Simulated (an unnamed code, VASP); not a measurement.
**Cross-check of ZrS2 between VASP and the unnamed code**

Aim: how closely do two programs agree when they are given the same cell, functional and k mesh? The cell is taken from a series of runs on this material, whose earlier steps may have relaxed, scaled, displaced or heated it; both programs get it as it stands.

Main program and level: unnamed code; plane waves, with VASP 6.6.1 beside it; PBE with D3(BJ).

## Step 1: The starting structure

It takes space group P-3m1 (No. 164, trigonal). Conventional cell: a = 3.635 Å, b = 3.635 Å, c = 5.721 Å, α = 90.00°, β = 90.00°, γ = 120.00°. Zr has 6 S at 2.56 Å nearest. Nearest to S lie 3 Zr at 2.56 Å. Farther neighbours and most contacts between anions are not listed.

## Step 2: VASP: relaxation of cell and atoms, PBE with D3(BJ)

The relaxed volume is the usual yardstick between codes: in a stiff, nearly cubic crystal its relative difference is about their pressure difference at one cell divided by the bulk modulus.

Lines of VASP's logs that name or quote its potential files are left out.

Contents of INCAR:

```
SYSTEM = ZrS2
PREC = Accurate
ENCUT = 500
EDIFF = 1E-07
NELM = 120
ISMEAR = 0
SIGMA = 0.02
LREAL = .FALSE.
ALGO = Normal
GGA = PE
IVDW = 12
NBANDS = 18
LASPH = .TRUE.
LORBIT = 11
LWAVE = .FALSE.
LCHARG = .FALSE.
ISIF = 3
IBRION = 2
NSW = 80
EDIFFG = -0.005
GGA_COMPAT = .FALSE.
NELMIN = 4
EFERMI = MIDGAP
KPAR = 2
```

Contents of POSCAR:

```
ZrS2
1.0
    3.6351770000      0.0000000000      0.0000000000
   -1.8175880000      3.1481560000      0.0000000000
    0.0000000000      0.0000000000      5.7205040000
Zr S
1 2
Direct
    0.0000000000      0.0000000000      0.0000000000
    0.6666664303      0.3333332275      0.7447427709
    0.3333331358      0.6666664549      0.2552572291
```

Contents of KPOINTS:

```
Automatic mesh
0
Gamma
9 9 4
0 0 0
```

The projector-augmented-wave data sets are Zr_sv and S (PBE family, release 64).

Launch:

```sh
> mpirun -np 2 vasp_std
```

Numbers of over 12 decimals in the logs are rounded to 6 here.

What it wrote:

```text
[banner, memory and clock lines left out]
running    2 mpi-ranks, on    1 nodes
 distrk:  each k-point on    1 cores,    2 groups
 distr:  one band on    1 cores,    1 groups

 POSCAR found type information on POSCAR ZrS
 POSCAR found :  2 types and       3 ions
 LDA part: xc-table for (Slater+PW92), standard interpolation
 POSCAR, INCAR and KPOINTS ok, starting setup
 FFT: planning ... GRIDC
 FFT: planning ... GRID_SOFT
 FFT: planning ... GRID
 WAVECAR not read
 entering main loop
       N       E                     dE             d eps       ncg     rms          rms(c)
DAV:   1     0.160943717436E+03    0.16094E+03   -0.11891E+04  1548   0.120E+03
DAV:   2    -0.143046115382E+02   -0.17525E+03   -0.17221E+03  2000   0.284E+02
DAV:   3    -0.232228723495E+02   -0.89183E+01   -0.88794E+01  2608   0.585E+01
DAV:   4    -0.234031922475E+02   -0.18032E+00   -0.18015E+00  2184   0.759E+00
DAV:   5    -0.234080857003E+02   -0.48935E-02   -0.48925E-02  2372   0.101E+00    0.164E+01
DAV:   6    -0.214176365779E+02    0.19904E+01   -0.65540E+00  1748   0.145E+01    0.798E+00
DAV:   7    -0.213605317299E+02    0.57105E-01   -0.58556E-01  2266   0.428E+00    0.396E+00
DAV:   8    -0.213665593368E+02   -0.60276E-02   -0.89551E-02  1972   0.186E+00    0.736E-01
DAV:   9    -0.213664477811E+02    0.11156E-03   -0.12146E-02  1774   0.711E-01    0.529E-01
DAV:  10    -0.213667720900E+02   -0.32431E-03   -0.22291E-03  1912   0.348E-01    0.279E-01
DAV:  11    -0.213666991889E+02    0.72901E-04   -0.23450E-04  1994   0.108E-01    0.558E-02
DAV:  12    -0.213667245298E+02   -0.25341E-04   -0.79667E-05  1820   0.559E-02    0.382E-02
DAV:  13    -0.213667215414E+02    0.29884E-05   -0.70679E-06  1876   0.140E-02    0.146E-02
DAV:  14    -0.213667216123E+02   -0.70962E-07   -0.84170E-07  2162   0.504E-03
   1 F= -.22456472E+02 E0= -.22456472E+02  d E =-.224565E+02
[...]
2 F= -.22456482E+02 E0= -.22456482E+02  d E =-.105018E-04
[...]
3 F= -.22456482E+02 E0= -.22456482E+02  d E =-.107497E-04
 curvature:  -0.55 expect dE=-0.698E-05 dE for cont linesearch -0.211E-07
 trial: gam= 0.69649 g(F)=  0.919E-05 g(S)=  0.343E-05 ort = 0.805E-06 (trialstep = 0.793E+00)
 search vector abs. value=  0.220E-04
 bond charge predicted
       N       E                     dE             d eps       ncg     rms          rms(c)
DAV:   1    -0.213658037885E+02    0.56062E-04   -0.66131E-04  1568   0.149E-01    0.161E-02
DAV:   2    -0.213658048293E+02   -0.10408E-05   -0.29917E-05  1980   0.309E-02    0.708E-03
DAV:   3    -0.213658044916E+02    0.33771E-06   -0.70643E-07  2142   0.599E-03    0.542E-03
DAV:   4    -0.213658042991E+02    0.19249E-06   -0.27567E-07  1528   0.368E-03    0.171E-03
DAV:   5    -0.213658043201E+02   -0.21020E-07   -0.44835E-08   928   0.149E-03
   4 F= -.22456488E+02 E0= -.22456488E+02  d E =-.585369E-05
 trial-energy change:   -0.000006  1 .order   -0.000006   -0.000010   -0.000002
 step:   1.1577(harm=  0.9938)  dis= 0.00081  next Energy=   -22.456489 (dE=-0.630E-05)
 reached required accuracy - stopping structural energy minimisation
```

Hardware: 2 MPI ranks of Intel Xeon Platinum 8488C (Sapphire Rapids), shared host.

Parts of OUTCAR (step 2):

```text
ion  position               nearest neighbor table
   1  0.000  0.000  0.000-   2 2.56   3 2.56   3 2.56   2 2.56   2 2.56   3 2.56
   2  0.667  0.333  0.745-   1 2.56   1 2.56   1 2.56
   3  0.333  0.667  0.255-   1 2.56   1 2.56   1 2.56

  LATTYP: Found a hexagonal cell.
 ALAT       =     3.6351770000
 C/A-ratio  =     1.5736521220

 Subroutine GETGRP returns: Found 12 space group operations
 (whereof 12 operations were pure point group operations)

The static configuration has the point symmetry D_3d.

 Found     43 irreducible k-points:

   k-points           NKPTS =     43   k-points in BZ     NKDIM =     43   number of bands    NBANDS=     18

   dimension x,y,z NGX =    28 NGY =   28 NGZ =   42
   dimension x,y,z NGXF=    56 NGYF=   56 NGZF=   84

   ENCUT  =  500.0 eV  36.75 Ry    6.06 a.u.   6.63  6.63 10.43*2*pi/ulx,y,z

   NELECT =      24.0000    total number of electrons

 k-points in reciprocal lattice and weights: Automatic mesh
   0.00000000  0.00000000  0.00000000       0.003
   0.11111111  0.00000000  0.00000000       0.019
   0.22222222 -0.00000000  0.00000000       0.019
   0.33333333  0.00000000  0.00000000       0.019
   0.44444444 -0.00000000  0.00000000       0.019
   0.11111111  0.11111111  0.00000000       0.019
   0.22222222  0.11111111  0.00000000       0.037
   0.33333333  0.11111111  0.00000000       0.037
   0.44444444  0.11111111  0.00000000       0.019
[...]
0.33333333  0.22222222  0.50000000       0.037
   0.33333333  0.33333333  0.50000000       0.006

 Edisp (eV)   -1.09062

 average (electrostatic) potential at core
       1 -78.7864       2 -85.4129       3 -85.4129

 E-fermi :   5.6250

 k-point     1 :       0.0000    0.0000    0.0000
  band No.  band energies     occupation
    ...
      8       2.3107      2.00000
      9       2.3107      2.00000
     10       5.0404      2.00000
     11       5.0404      2.00000
     12       5.2756      2.00000
     13       6.6964      0.00000
     14       6.6964      0.00000
     15       7.3902      0.00000
     16       9.9154      0.00000
     17       9.9154      0.00000
    ...

 k-point     2 :       0.1111    0.0000    0.0000
  band No.  band energies     occupation
    ...
      8       2.1975      2.00000
      9       2.3879      2.00000
     10       4.2306      2.00000
     11       4.6890      2.00000
     12       5.2198      2.00000
     13       6.7640      0.00000
     14       7.0923      0.00000
     15       7.5341      0.00000
     16       9.6823      0.00000
     17       9.9128      0.00000
    ...

 k-point     3 :       0.2222   -0.0000    0.0000
  band No.  band energies     occupation
    ...
      8       2.0412      2.00000
      9       2.5542      2.00000
     10       2.8571      2.00000
     11       4.1725      2.00000
     12       4.7812      2.00000
     13       6.5622      0.00000
     14       7.6912      0.00000
     15       7.9534      0.00000
     16       9.9920      0.00000
     17      10.0929      0.00000
    ...

 Edisp (eV)   -1.09068

  Total       0.00229     0.00229    -0.00925     0.00000     0.00000     0.00000
  in kB       0.05601     0.05601    -0.22664     0.00000     0.00000     0.00000
  external pressure =       -0.04 kB  Pullay stress =        0.00 kB

  energy-cutoff  :      500.00
  volume of cell :       65.41
      direct lattice vectors                 reciprocal lattice vectors
     3.633629551 -0.000000000 -0.000000000     0.275206921  0.158890727  0.000000000
    -1.816814276  3.146815870  0.000000000     0.000000000  0.317781542  0.000000000
    -0.000000000 -0.000000000  5.720848905     0.000000000 -0.000000000  0.174799233

 POSITION                                       TOTAL-FORCE (eV/Angst)
 -----------------------------------------------------------------------------------
     -0.00000     -0.00000      5.72085        -0.000000     -0.000000      0.000000
      1.81681      1.04894      4.25963         0.000000     -0.000000     -0.002935
      0.00000      2.09788      1.46122        -0.000000      0.000000      0.002935
 -----------------------------------------------------------------------------------
    total drift:                                0.000512      0.000512     -0.000000

  FREE ENERGIE OF THE ION-ELECTRON SYSTEM (eV)
  ---------------------------------------------------
  free  energy   TOTEN  =       -22.4564882678 eV

  energy  without entropy=      -22.4564882678  energy(sigma->0) =      -22.45648827

 reached required accuracy - stopping structural energy minimisation

 total charge
# of ion       s       p       d       tot
------------------------------------------
    1        2.174   6.025   1.459   9.658
    2        1.347   2.415   0.000   3.762
    3        1.347   2.415   0.000   3.762
--------------------------------------------------
tot          4.867  10.855   1.459  17.181

[... 3 further parts left out ...]
```

CONTCAR:

```
ZrS2
   1.00000000000000
     3.6336295512746388   -0.0000000002458019   -0.0000000000000000
    -1.8168142760630337    3.1468158697421775    0.0000000000000000
    -0.0000000000000000   -0.0000000000000000    5.7208489048511115
  Zr              S
     1     2
Direct
     0.0000000000000000    0.0000000000000000    1.0000000000000000
     0.6666664302999976    0.3333332274999989    0.7445806571264425
     0.3333331357999967    0.6666664549000032    0.2554193428735575
```

## Step 3: unnamed code: relaxation of cell and atoms, PBE with D3(BJ)

The unnamed code runs on its default PAW (the set named soft_2) files.

The same cell, functional, mesh and smearing now go to the unnamed code, which takes its cutoff from its data sets.

Contents of input.yaml:

```yaml
crystal:
  lattice:
    - [3.6351769799, 0.0, 0.0]
    - [-1.81758849, 3.1481556119, 0.0]
    - [0.0, 0.0, 5.720503578]
  atoms:
    - { symbol: Zr, position: [0.0, 0.0, 0.0] }
    - { symbol: S, position: [0.6666666667, 0.3333333333, 0.7447428201] }
    - { symbol: S, position: [0.3333333333, 0.6666666667, 0.2552571799] }
kpoints:
  mp_grid: { grid: [9, 9, 4] }
hamiltonian:
  xc: pbe
  dispersion: d3bj
scf:
  occupations: { method: gaussian, width: 0.02 }
output:
  forces: true
  stress: true
  eigenvalues: true
  write_density: true
  write_potential: true
  elf: true
  volumetric_format: npy
relax:
  adjacent_minimum: "off"
  f_tol: 0.005
  max_steps: 80
  cell: { stress_tol: 0.05 }
```

Launch:

```sh
> dft run input.yaml --threads 8 --pin off --max-ram 14336MiB --backend cpu --events-out ev --progress --plain --runs-dir out
```

What it wrote:

```text
Engine: dft, aarch64-unknown-linux-gnu
Pseudopotentials: kind: paw
Pseudopotential: Zr, paw, valence charge 12, recommended cutoff 420 eV (normal), Zr.paw
Pseudopotential: S, paw, valence charge 6, recommended cutoff 420 eV (normal), S.paw
Functional definition: PBE
  parameter kappa = 0.804
  parameter beta = 0.066725
  exchange = pbe_x(kappa = kappa, mu = beta*pi^2/3)
  correlation = pbe_c(beta = beta)
Crystal: 3 atoms, lattice volume = 65.466 Å³
Basis set: ecut = 420 eV, 1255 PW (Γ), exchange–correlation on 50×50×80 points (8 copies of the dense FFT grid, shifted against one another)
Bands: 16, of which v1, the nominal top of the filled ones, is band 12 counted from 1 (11 counted from 0)
Symmetry: 12 space group operations
Space group: P-3m1 (ITA 164), of the structure as read, at distance tolerance 4.0e-5 Å
k-points: 43 of 324
Non-local potential: Zr, projectors of the file, l = 0: 3, l = 1: 2, l = 2: 2, l = 3: 2
Non-local potential: S, projectors of the file, l = 0: 2, l = 1: 2, l = 2: 2
PAW form: soft (Blöchl's): semilocal exchange-correlation on the pseudo side does not see the compensation charge
PAW one-centre angular grid: Zr, 590 points (default); XC on 64 Gauss nodes
PAW one-centre angular grid: S, 110 points (default); XC on 64 Gauss nodes
Initial density: superposition of atomic densities (neutral atoms: chi_scale 0, normalization atom), corrected by the library's trained network
Initial wavefunctions: pseudopotential atomic-orbital guess
Functional: x = pbe(κ = 0.804, μ = 0.219515), c = pbe(β = 0.066725)
SCF iter   1: F=—  HF=-5993.669114 eV  |F-HF|=—  |Δ(HF+E_count)|=         —  Δρ=1.37e-3  dr2=1.59e-3  ethr=1.77e-3  ⟨swp⟩=6.0  Hψ=3827  notcnv=0
preconditioner: auto → Resta (q_TF=auto, 2.308 Å⁻¹)  ε∞=6.4  [insulator: Δε(μ)=0.700 eV  Ē_g=7.873 eV  σ=0.020 eV  W_gap=1.00  n_scr=22 (ndim 8)  ℏωp=18.4 eV  f_vac=0.008  D(μ)=0.00/eV (n_scr^D=0)  ε∞_Penn≈6.4]
SCF iter   2: F=—  HF=-5993.668219 eV  |F-HF|=—  |Δ(HF+E_count)|=   8.95e-4  Δρ=7.23e-4  dr2=3.67e-4  ethr=6.64e-6  ⟨swp⟩=2.2  Hψ=1503  notcnv=0
SCF iter   3: F=—  HF=-5993.668395 eV  |F-HF|=—  |Δ(HF+E_count)|=   1.76e-4  Δρ=1.35e-4  dr2=1.07e-5  ethr=1.53e-6  ⟨swp⟩=2.0  Hψ=950  notcnv=0
SCF iter   4: F=—  HF=-5993.668431 eV  |F-HF|=—  |Δ(HF+E_count)|=   3.60e-5  Δρ=3.57e-5  dr2=1.83e-6  ethr=4.48e-8  ⟨swp⟩=2.0  Hψ=1044  notcnv=0
SCF iter   5: F=—  HF=-5993.668431 eV  |F-HF|=—  |Δ(HF+E_count)|=   2.86e-7  Δρ=1.17e-5  dr2=1.42e-7  ethr=7.65e-9  ⟨swp⟩=2.0  Hψ=946  notcnv=0
SCF iter   6: F=-5993.668431 eV  HF=-5993.668431 eV  |F-HF|=3.92e-8  |Δ(HF+E_count)|=   1.08e-7  Δρ=6.22e-6  dr2=6.46e-8  ethr=4.17e-10  ⟨swp⟩=8.6  Hψ=4181  notcnv=0
SCF 1 converged in 6 iterations: F = -5993.668431 eV  dr2 = 6.46e-8
  greatest PAW one-centre occupation: 0.995 electrons in one spin orbital (limit 2), on the Zr atom at site 0 (counted from 0), in its partial waves of l = 0
relax step   1: F+E_penalty+E_count = -5993.66843115 eV  Δ(F+E_penalty+E_count) = +0.000e0 eV  max|allowed force component| = 1.727e-4 eV/Å  Δτ_max = 0.0000 Å  P = -0.004 GPa  Ω = 65.466 Å³  (6 SCF iters, dr2 threshold 1.00e-7 eV, accepted)
Initial density: handed on by an earlier stage of this run
Initial wavefunctions: pseudopotential atomic-orbital guess (no wavefunctions were taken with the density)
iter 1 solved again at ethr=1.52e-7 eV; its pass at ethr=3.10e-3 eV (dr2=3.65e-5 eV) is discarded
SCF iter   1: F=—  HF=-5993.668403 eV  |F-HF|=—  |Δ(HF+E_count)|=         —  Δρ=6.25e-6  dr2=6.01e-8  ethr=1.52e-7  ⟨swp⟩=3.1  Hψ=5543  notcnv=0
preconditioner: auto → Resta (q_TF=auto, 2.308 Å⁻¹)  ε∞=6.4  [insulator: Δε(μ)=0.699 eV  Ē_g=7.875 eV  σ=0.020 eV  W_gap=1.00  n_scr=22 (ndim 8)  ℏωp=18.4 eV  f_vac=0.008  D(μ)=0.00/eV (n_scr^D=0)  ε∞_Penn≈6.4]
SCF iter   2: F=—  HF=-5993.668431 eV  |F-HF|=—  |Δ(HF+E_count)|=   2.83e-5  Δρ=2.29e-6  dr2=5.15e-9  ethr=2.50e-10  ⟨swp⟩=2.1  Hψ=1163  notcnv=0
SCF iter   3: F=—  HF=-5993.668431 eV  |F-HF|=—  |Δ(HF+E_count)|=   4.85e-9  Δρ=1.30e-6  dr2=1.83e-9  ethr=2.15e-11  ⟨swp⟩=2.1  Hψ=893  notcnv=0
SCF iter   4: F=—  HF=-5993.668431 eV  |F-HF|=—  |Δ(HF+E_count)|=   3.92e-9  Δρ=3.17e-7  dr2=1.16e-10  ethr=7.62e-12  ⟨swp⟩=2.0  Hψ=996  notcnv=0
SCF iter   5: F=-5993.668431 eV  HF=-5993.668431 eV  |F-HF|=9.09e-13  |Δ(HF+E_count)|=  2.47e-10  Δρ=6.17e-8  dr2=1.78e-12  ethr=1.00e-12  ⟨swp⟩=6.0  Hψ=3181  notcnv=0
SCF 2 converged in 5 iterations: F = -5993.668431 eV  dr2 = 1.78e-12
relax step   2: F+E_penalty+E_count = -5993.66843120 eV  Δ(F+E_penalty+E_count) = -4.548e-8 eV  max|allowed force component| = 2.244e-4 eV/Å  Δτ_max = 0.0000 Å  P = -0.003 GPa  Ω = 65.466 Å³  stress off target by 6.23e-3 GPa  SCF on the basis re-selected at this cell (its energy is not comparable with the rows above)  (5 SCF iters)
basis re-selected at this cell: Δ(F+E_penalty+E_count) = -4.548e-8 eV, ΔP = +0.001 GPa vs the last step (what re-selecting the basis moved, of the pressure what is left beyond the Pulay correction that the steps carried, after the strain that the cell walked since its last selection, with what the two solves' SCF thresholds leave and, on support functions, any second-order correction that the steps lacked; it is no m [...]
SCF converged after 5 iterations
Free energy (F): -5993.668431 eV
Harris-Foulkes:  -5993.668431 eV  (|F-HF|=9.09e-13)
Internal energy: -5993.668431 eV  (E = F + TS)
E sigma→0 (E₀):  -5993.668431 eV
Fermi energy:    8.143006 eV
--- Per-component energies (eV) ---
  E_band       = -152.405769
  E_kinetic    = 547.687238
  E_local      = -1224.169740  (includes V_loc(G=0)·N_el)
  E_nonlocal   = 134.707977
  E_hartree    = 423.077898
  E_xc         = -357.272359
  E_vxc        = -367.528194  (∫ρ·V_xc dr)
  E_paw        = -4153.883280  (= ΣΔE_a)
  E_vpaw       = -89.258857  (= ΣTr[D̂ρ^β])
  E_aug_tail   = 0.000027  (compensation charges beyond the density's cutoff)
  E_ewald      = -1362.726162
  E_disp       = -1.090030  (pairwise vdW)
  E_smearing   = -0.000000  (= −TS)
  E_closure    = 0.000000  (closes the sum)
  Σ components = -5993.668431   (vs F -5993.668431, Δ=0.00e0)
--- Forces (eV/Å), atoms counted from 1 ---
  atom   1  Zr     0.00000000    -0.00000000     0.00000000
  atom   2  S      0.00000000    -0.00000000    -0.00022439
  atom   3  S     -0.00000000     0.00000000     0.00022439
  max |Σ_I F_I| component: 5.42e-20 eV/Å
--- Stress (GPa, compression-positive) ---
       -0.002098       0.000000       0.000000
        0.000000      -0.002098       0.000000
        0.000000       0.000000      -0.006225
  P = ⅓ Tr σ = -0.0035 GPa (-0.035 kbar)
--- Band table (eV; the first three rows and the last of 43) ---
  k-point 0: bands = [... 8 lower, 4.8169, 7.5511, 7.5511, 7.7940, 9.2037, 9.2037, 9.9090, 12.4242]
  k-point 1: bands = [... 8 lower, 4.8464, 6.8068, 7.4469, 7.4469, 9.1781, 9.1781, 10.1922, 12.6785]
  k-point 2: bands = [... 8 lower, 4.8773, 5.6420, 7.3463, 7.3463, 9.1517, 9.1517, 10.3138, 12.9568]
  k-point 42: bands = [... 8 lower, 4.5690, 5.4448, 5.8024, 5.8024, 10.0183, 10.4566, 10.4566, 13.3649]
--- Relaxed structure (1 steps of the walk, 1 accepted, 1 SCFs on fresh bases) ---
  F+E_penalty+E_count = -5993.66843120 eV   max|allowed force component| = 2.244e-4 eV/Å   (the final SCF, on the basis selected at the relaxed cell)
  cell:  # Å, volume = 65.4660 Å³
    - [3.635177, 2.8867334146688977e-11, 0.0]
    - [-1.817588, 3.148156, 0.0]
    - [0.0, 0.0, 5.720503578]
  atoms:
    - { symbol: Zr, position: [0.0, 0.0, 0.0] }
    - { symbol: S, position: [0.666667, 0.333333, 0.7447428201] }
    - { symbol: S, position: [0.333333, 0.666667, 0.2552571799] }
```

Elapsed: 0.99 s, on 8 threads of Arm Neoverse V2, shared host; peak memory 0.43 GiB.

## Step 4: Comparison

Known differences besides the potentials themselves: the cutoff is 420 eV in the unnamed code and 500 eV in VASP; the unnamed code adds a Pulay correction to the stress that steers its cell, VASP none. Total energies have different zeros and are not compared.

Compared:

| quantity | unnamed code | VASP | difference |
| --- | --- | --- | --- |
| volume (Å³) | 65.47 | 65.41 | +0.08 % |
| edge a after relaxation, in the typed setting (Å) | 3.635 | 3.634 | +0.04 % |
| edge c after relaxation, in the typed setting (Å) | 5.721 | 5.721 | -0.01 % |

(Part 1 of 2 ends here.)

[Lines on the potential files, build, host, timing and source positions are cut from VASP's logs without a mark.]

[Logs are printed without paths, hosts, clocks, repeated set-up lines and the standing remarks that a program may print on its own settings, such as how far it seeks lower states.]

[Hosts, paths, dates, database ids (printed as entryN), source tags and the programs' standing remarks are cut or masked in the printed files.]

[VASP runs that did not converge can be left out without a line of their own.]
